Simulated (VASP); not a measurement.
# Na4B in VASP: notebook

Na4B is run at these levels: PBEsol; tasks: single point.

Program: VASP 6.6.1. These are calculated values, not measurements. Logs are shortened: lines on timing, memory, paths and dates and some standing lists are left out, and cuts for length are marked.

## Step 1: The cell of the first run

The cell holds a slab with vacuum, 5 atoms: a = 3.720 Å, b = 3.720 Å, c = 28.093 Å, α = 90.00°, β = 90.00°, γ = 120.00°.

## Step 2: Single point, PBEsol

Contents of INCAR:

```
PREC = Accurate
ENCUT = 520
EDIFF = 1E-6
ISMEAR = 0
SIGMA = 0.1
LREAL = False
LASPH = True
NELM = 80
ALGO = Normal
ISIF = 2
LWAVE = False
LCHARG = True
LDIPOL = True
IDIPOL = 3
DIPOL = 0.5 0.5 0.518
GGA = PS
LELF = True
LVHAR = True
LVACPOTAV = True
NBANDS = 24
```

Contents of KPOINTS:

```
regular mesh
0
Gamma
  9 9 1
```

Contents of POSCAR:

```
Na4B
1.0
    3.7196409407      0.0000000000      0.0000000000
   -1.8598204703      3.2213035476      0.0000000000
    0.0000000000      0.0000000000     28.0925764669
Na B
4 1
Direct
    0.6666666667      0.3333333333      0.3025710373
    0.3333333333      0.6666666666      0.4104592840
    0.6666666667      0.3333333333      0.5183475307
    0.3333333333      0.6666666666      0.6262357775
    0.3333333333      1.1666666666      0.7343266404
```

Potentials or basis: VASP PAW PBE potentials, release 64 (Na_pv, B).

On the command line:

```
cat potpaw_PBE.64/Na_pv/POTCAR potpaw_PBE.64/B/POTCAR > POTCAR
mpirun -np 1 vasp_std > vasp.out
```

OUTCAR:

```text
PREC = Accurate
   ENCUT = 520
   EDIFF = 1E-6
   ISMEAR = 0
   LREAL = False
   LASPH = True
   NELM = 80
   ISIF = 2
   GGA = PS

 ion  position               nearest neighbor table
   1  0.667  0.333  0.303-
   2  0.333  0.667  0.410-
   3  0.667  0.333  0.518-
   4  0.333  0.667  0.626-
   5  0.333  0.167  0.734-

  LATTYP: Found a hexagonal cell.
 ALAT       =     3.7196409407
 C/A-ratio  =     7.5524968444

  Lattice vectors:

 A1 = (   3.7196409407,   0.0000000000,   0.0000000000)
 A2 = (  -1.8598204703,   3.2213035476,   0.0000000000)
 A3 = (   0.0000000000,   0.0000000000,  28.0925764669)

Analysis of symmetry for initial positions (statically):
=====================================================================
 Subroutine PRICEL returns:
 Original cell was already a primitive cell.

 Routine SETGRP: Setting up the symmetry group for a
 hexagonal supercell.

 Subroutine GETGRP returns: Found  2 space group operations
 (whereof  2 operations were pure point group operations)
 out of a pool of 24 trial point group operations.

The static configuration has the point symmetry C_1h.

Analysis of symmetry for dynamics (positions and initial velocities):
=====================================================================
 Subroutine PRICEL returns:
 Original cell was already a primitive cell.

 Routine SETGRP: Setting up the symmetry group for a
 hexagonal supercell.

 Subroutine GETGRP returns: Found  2 space group operations
 (whereof  2 operations were pure point group operations)
 out of a pool of 24 trial point group operations.

The dynamic configuration has the point symmetry C_1h.

 Subroutine INISYM returns: Found  2 space group operations
 (whereof  2 operations are pure point group operations),
 and found     1 'primitive' translations

----------------------------------------------------------------------------------------

                                     Primitive cell

  volume of cell :     336.6079

  direct lattice vectors                    reciprocal lattice vectors
     3.719640941  0.000000000  0.000000000     0.268843153  0.155216667  0.000000000
    -1.859820470  3.221303548  0.000000000     0.000000000  0.310433334  0.000000000
     0.000000000  0.000000000 28.092576467     0.000000000  0.000000000  0.035596593

  length of vectors
     3.719640941  3.719640941 28.092576467     0.310433334  0.310433334  0.035596593

  position of ions in fractional coordinates (direct lattice)
     0.666666667  0.333333333  0.302571037
     0.333333333  0.666666667  0.410459284
     0.666666667  0.333333333  0.518347531
     0.333333333  0.666666667  0.626235777
     0.333333333  0.166666667  0.734326640

  ion indices of the primitive-cell ions
   primitive index   ion index
                 1           1
                 2           2
                 3           3
                 4           4
                 5           5

----------------------------------------------------------------------------------------

 KPOINTS: regular mesh

Automatic generation of k-mesh.
 Grid dimensions read from file:
 generate k-points for:    9    9    1

 Generating k-lattice:

  Cartesian coordinates                     Fractional coordinates (reciprocal lattice)
     0.029871461  0.017246296  0.000000000     0.111111111  0.000000000  0.000000000
     0.000000000  0.034492593  0.000000000     0.000000000  0.111111111  0.000000000
     0.000000000  0.000000000  0.035596593     0.000000000  0.000000000  1.000000000

  Length of vectors
     0.034492593  0.034492593  0.035596593

  Shift w.r.t. Gamma in fractional coordinates (k-lattice)
     0.000000000  0.000000000  0.000000000

 Subroutine IBZKPT returns following result:
 ===========================================

 Found     25 irreducible k-points:

 Following reciprocal coordinates:
            Coordinates               Weight
  0.000000  0.000000  0.000000      1.000000
  0.111111  0.000000  0.000000      2.000000
  0.000000  0.111111  0.000000      4.000000
  0.222222  0.000000  0.000000      2.000000
  0.000000  0.222222  0.000000      4.000000
  0.333333  0.000000  0.000000      2.000000
[... 16 lines left out ...]
 -0.222222 -0.444444  0.000000      4.000000
  0.444444  0.333333  0.000000      4.000000
   k-points           NKPTS =     25   k-points in BZ     NKDIM =     25   number of bands    NBANDS=     24
   number of dos      NEDOS =    301   number of ions     NIONS =      5
   total plane-waves  NPLWV = 164640
   dimension x,y,z NGX =    28 NGY =   28 NGZ =  210
   dimension x,y,z NGXF=    56 NGYF=   56 NGZF=  420
   ions per type =               4   1
   NGX,Y,Z   is equivalent  to a cutoff of  12.51, 12.51, 12.43 a.u.
   NGXF,Y,Z  is equivalent  to a cutoff of  25.03, 25.03, 24.85 a.u.
 SYSTEM =  unknown system
   PREC   = accura    normal or accurate (medium, high low for compatibility)
   ISTART =      0    job   : 0-new  1-cont  2-samecut
   ICHARG =      2    charge: 1-file 2-atom 10-const
   ISPIN  =      1    spin polarized calculation?
   LNONCOLLINEAR =      F non collinear calculations
   LSORBIT =      F    spin-orbit coupling
   LASPH  =      T    aspherical Exc in radial PAW
   ENCUT  =  520.0 eV  38.22 Ry    6.18 a.u.   6.92  6.92 52.23*2*pi/ulx,y,z
   NELM   =     80;   NELMIN=  2; NELMDL= -5     # of ELM steps
   EDIFF  = 0.1E-05   stopping-criterion for ELM
   LREAL  =      F    real-space projection
   EDIFFG = 0.1E-04   stopping-criterion for IOM
   NSW    =      0    number of steps for IOM
   IBRION =     -1    ionic relax: 0-MD 1-quasi-New 2-CG
   NFREE  =      0    steps in history (QN), initial steepest desc. (CG)
   ISIF   =      2    stress and relaxation
   ISYM   =      2    0-nonsym 1-usesym 2-fastsym
   POTIM  = 0.5000    time-step for ionic-motion
   TEBEG  =    0.0;   TEEND  =   0.0 temperature during run
   PSTRESS=    0.0 pullay stress
   NELECT =      31.0000    total number of electrons
   NUPDOWN=      -1.0000    fix difference up-down
   EMIN   =  10.00;   EMAX   =-10.00  energy-range for DOS
   EFERMI =   0.00;   METHOD = LEGACY
   ISMEAR =     0;   SIGMA  =   0.10  broadening in eV -4-tet -1-fermi 0-gaus
   EFERMI_NEDOS =   21; number of points for ismear=-14 and -15
   IALGO  =     38    algorithm
   IMIX   =      4    mixing-type and parameters
     AMIX     =   0.40;   BMIX     =  1.00
     AMIX_MAG =   1.60;   BMIX_MAG =  1.00
  volume/ion in A,a.u.               =      67.32       454.31
  Fermi-wavevector in a.u.,A,eV,Ry     =   0.739300  1.397074  7.436459  0.546564
  Thomas-Fermi vector in A             =   1.833430
   LORBIT       =      0    0 simple, 1 ext, 2 COOP (PROOUT), +10 PAW based schemes
   GGA     = PS    functional components
   LHFCALC =     F    Hartree Fock is set to
   AEXX    =    0.0000 exact exchange contribution
   IVDW    =     0    specifies the selected vdW correction
   LEPSILON=     F    determine dielectric tensor
   LRPA    =     F    only Hartree local field effects (RPA)
 non-spin polarized calculation
 Gauss-broadening in eV      SIGMA  =   0.10
  energy-cutoff  :      520.00
  volume of cell :      336.61
 maximum number of plane-waves:      9103
   NGX = 13   NGY = 13   NGZ =105

 number of electron      30.9999982 magnetization

 dipolmoment           0.000000      0.000000      0.123536 electrons x Angstroem

 Free energy of the ion-electron system (eV)
  ---------------------------------------------------
  ext. energy  EPLUGINS =         0.00000000
  ---------------------------------------------------
  free energy    TOTEN  =        -6.94363790 eV

  energy without entropy =       -6.93140127  energy(sigma->0) =       -6.93751959

 E-fermi :  -1.8035     XC(G=0):  -3.9458

 val. band max:       -1.8582092290   @ k =   0.3333   0.1111   0.0000
 cond. band min:      -1.7905243159   @ k =   0.0000   0.2222   0.0000
 fundamental gap:      0.0676849130
 Fermi energy:        -1.8035028297

 k-point     1 :       0.0000    0.0000    0.0000
  band No.  band energies     occupation
      1     -26.7592      2.00000
      2     -26.7259      2.00000
      3     -26.7259      2.00000
      4     -26.6071      2.00000
      5     -26.5902      2.00000
      6     -26.5902      2.00000
[... 16 lines left out ...]
     23       1.7568      0.00000
     24       2.8009      0.00000

 k-point     2 :       0.1111    0.0000    0.0000
  band No.  band energies     occupation
      1     -26.7587      2.00000
      2     -26.7293      2.00000
      3     -26.7267      2.00000
      4     -26.6064      2.00000
      5     -26.5937      2.00000
      6     -26.5910      2.00000
[... 16 lines left out ...]
     23       1.9299      0.00000
     24       2.9652      0.00000

 k-point     3 :       0.0000    0.1111    0.0000
  band No.  band energies     occupation
      1     -26.7587      2.00000
      2     -26.7293      2.00000
      3     -26.7267      2.00000
      4     -26.6064      2.00000
      5     -26.5937      2.00000
      6     -26.5910      2.00000
[... 16 lines left out ...]
     23       1.9299      0.00000
     24       2.9659      0.00000

 k-point     4 :       0.2222    0.0000    0.0000
  band No.  band energies     occupation
      1     -26.7574      2.00000
      2     -26.7378      2.00000
      3     -26.7288      2.00000
      4     -26.6051      2.00000
      5     -26.6021      2.00000
      6     -26.5931      2.00000
[... 16 lines left out ...]
     23       2.4119      0.00000
     24       3.3919      0.00000

 k-point     5 :       0.0000    0.2222    0.0000
  band No.  band energies     occupation
      1     -26.7574      2.00000
      2     -26.7378      2.00000
      3     -26.7288      2.00000
      4     -26.6051      2.00000
      5     -26.6021      2.00000
      6     -26.5931      2.00000
[... 451 lines left out ...]
 k-point    22 :       0.3333    0.2222    0.0000
  band No.  band energies     occupation
      1     -26.7547      2.00000
      2     -26.7501      2.00000
      3     -26.7396      2.00000
      4     -26.6149      2.00000
      5     -26.6043      2.00000
      6     -26.6019      2.00000
[... 16 lines left out ...]
     23       1.5281      0.00000
     24       1.7670      0.00000

 k-point    23 :      -0.2222   -0.4444    0.0000
  band No.  band energies     occupation
      1     -26.7547      2.00000
      2     -26.7501      2.00000
      3     -26.7396      2.00000
      4     -26.6149      2.00000
      5     -26.6043      2.00000
      6     -26.6019      2.00000
[... 16 lines left out ...]
     23       1.4878      0.00000
     24       1.7586      0.00000

 k-point    24 :       0.4444    0.3333    0.0000
  band No.  band energies     occupation
      1     -26.7547      2.00000
      2     -26.7501      2.00000
      3     -26.7396      2.00000
      4     -26.6149      2.00000
      5     -26.6043      2.00000
      6     -26.6019      2.00000
[... 16 lines left out ...]
     23       1.4961      0.00000
     24       1.7835      0.00000

 [... further k-points ...]
[... 5 lines left out ...]
  --------------------------------------------------------------------------------------
  -------------------------------------------------------------------------------------
  Total       -1.9994208     -1.9838258     -1.3159852     -0.0135057     -0.0006186     -0.0010714
  in kB       -9.5167912     -9.4425625     -6.2637923     -0.0642839     -0.0029442     -0.0050995
  external PRESSURE =      -8.4077153 kB  Pullay stress =       0.0000000 kB

 VOLUME and BASIS-vectors are now :
 -----------------------------------------------------------------------------
  energy-cutoff  :      520.00
  volume of cell :      336.61
      direct lattice vectors                 reciprocal lattice vectors
     3.719640941  0.000000000  0.000000000     0.268843153  0.155216667  0.000000000
    -1.859820470  3.221303548  0.000000000     0.000000000  0.310433334  0.000000000
     0.000000000  0.000000000 28.092576467     0.000000000  0.000000000  0.035596593

 POSITION                                       TOTAL-FORCE (eV/Angst)
 -----------------------------------------------------------------------------------
      1.85982      1.07377      8.50000        -0.000017     -0.000010      0.007894
      0.00000      2.14754     11.53086         0.000010      0.000006     -0.026258
      1.85982      1.07377     14.56172         0.000156      0.000090      0.010617
      0.00000      2.14754     17.59258         0.000043      0.000025      0.459787
      0.92991      0.53688     20.62913        -0.000192     -0.000111     -0.452039
 -----------------------------------------------------------------------------------
    total drift:                               -0.000030     -0.000017      0.000138

  FREE ENERGIE OF THE ION-ELECTRON SYSTEM (eV)
  ---------------------------------------------------
  free  energy   TOTEN  =        -6.9436378984 eV

  energy  without entropy=       -6.9314012719  energy(sigma->0) =       -6.93751959

 vacuum level on the upper side and lower side of the slab         2.997         1.132
```

Run time: 12 min. Hardware: 1 thread of AMD EPYC, shared host; peak memory 0.47 GiB.

What came out:

```yaml
Free_energy: -6.9436 eV
Largest_force: 0.460 eV/Å
Band_gap_on_the_k_mesh: zero (an odd number of electrons rules out a gap without spin polarisation)
```

Forces in eV/Å, atoms in the order of the input:
```
Na   0.000  0.000  0.008
Na   0.000  0.000 -0.026
Na   0.000  0.000  0.011
Na   0.000  0.000  0.460
B    0.000  0.000 -0.452
```

Caveat: the PAW data sets were made with another functional, which shifts forces and pressure a little.

## Step 3: Single point, PBEsol

Contents of INCAR:

```
PREC = Accurate
ENCUT = 520
EDIFF = 1E-6
ISMEAR = 0
SIGMA = 0.1
LREAL = F
LASPH = T
NELM = 60
ALGO = Normal
ISIF = 2
LWAVE = F
LCHARG = T
LDIPOL = T
IDIPOL = 3
DIPOL = 0.5 0.5 0.506
GGA = PS
LELF = T
LVHAR = T
LVACPOTAV = T
NBANDS = 24
```

Contents of KPOINTS:

```
Automatic mesh
0
Gamma
  9 9 1
```

Changes to POSCAR since step 2:

```diff
@@ -12,2 +12,2 @@
     0.3333333333      0.6666666666      0.6262357775
-    0.3333333333      1.1666666666      0.7343266404
+    0.3333333333      1.1666666666      0.6720326033
```

Potentials or basis: VASP PAW PBE potentials, release 64 (Na_pv, B).

On the command line:

```
cat potpaw_PBE.64/Na_pv/POTCAR potpaw_PBE.64/B/POTCAR > POTCAR
mpirun -np 1 vasp_std > vasp.out
```

Run time: 13 min. Hardware: 1 thread of AMD EPYC, shared host; peak memory 0.48 GiB.

It converged, with:

- Free energy: -7.0841 eV
- Largest force: 1.249 eV/Å
- Band gap on the k mesh: zero (an odd number of electrons rules out a gap without spin polarisation)

Forces in eV/Å, atoms in the order of the input:
```
Na   0.000  0.000  0.009
Na   0.000  0.000 -0.016
Na  -0.002 -0.001  0.031
Na   0.000  0.000 -1.249
B    0.002  0.001  1.226
```

Levels at points of the mesh, in eV from the Fermi level:
```tsv
k point	band 13	band 14	band 15	band 16	band 17	band 18	band 19	band 20
(0.00, 0.00, 0.00)	-6.32	-3.05	-2.29	-1.27	-0.23	0.87	2.05	2.38
```

Caveat: the PAW data sets were made with another functional, which shifts forces and pressure a little.

The gap in the log of VASP goes by the Fermi energy; the results here count the filled bands.